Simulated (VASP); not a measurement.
A run of VASP 6.6.1:

File INCAR:

```
PREC = Accurate
ENCUT = 600
EDIFF = 1E-6
ISMEAR = -1
SIGMA = 0.05
LREAL = F
LASPH = T
NELM = 100
ALGO = Normal
ISIF = 3
LWAVE = F
LCHARG = F
GGA = PE
IBRION = 2
NSW = 60
EDIFFG = -0.01
```

Contents of KPOINTS:

```
Automatic mesh
0
Gamma
  7 7 7
```

The input POSCAR:

```
ScF3
1.0
    4.0124500000      0.0000000000      0.0000000000
    0.0000000000      4.0124500000      0.0000000000
    0.0000000000      0.0000000000      4.0124500000
Sc F
1 3
Direct
    0.0000000000      0.0000000000      0.0000000000
    0.0000000000      0.0000000000      0.5000000000
    0.0000000000      0.5000000000      0.0000000000
    0.5000000000      0.0000000000      0.0000000000
```

Potentials or basis: VASP PAW PBE potentials, release 64 (Sc_sv, F).

The run is started by

```console
$ cat potpaw_PBE.64/Sc_sv/POTCAR potpaw_PBE.64/F/POTCAR > POTCAR
$ mpirun -np 1 vasp_std > vasp.out
```

Hardware: 1 thread of Intel(R) Xeon(R) Platinum 8488C (Sapphire Rapids), with other jobs on the host.

Question: How long does it take, and how much memory?

Answer: It took 78 s on 1 thread of Intel(R) Xeon(R) Platinum 8488C (Sapphire Rapids), with other jobs on the host, peak memory 0.19 GiB. Counts: scf iterations 29, k points 20, ion steps 3.
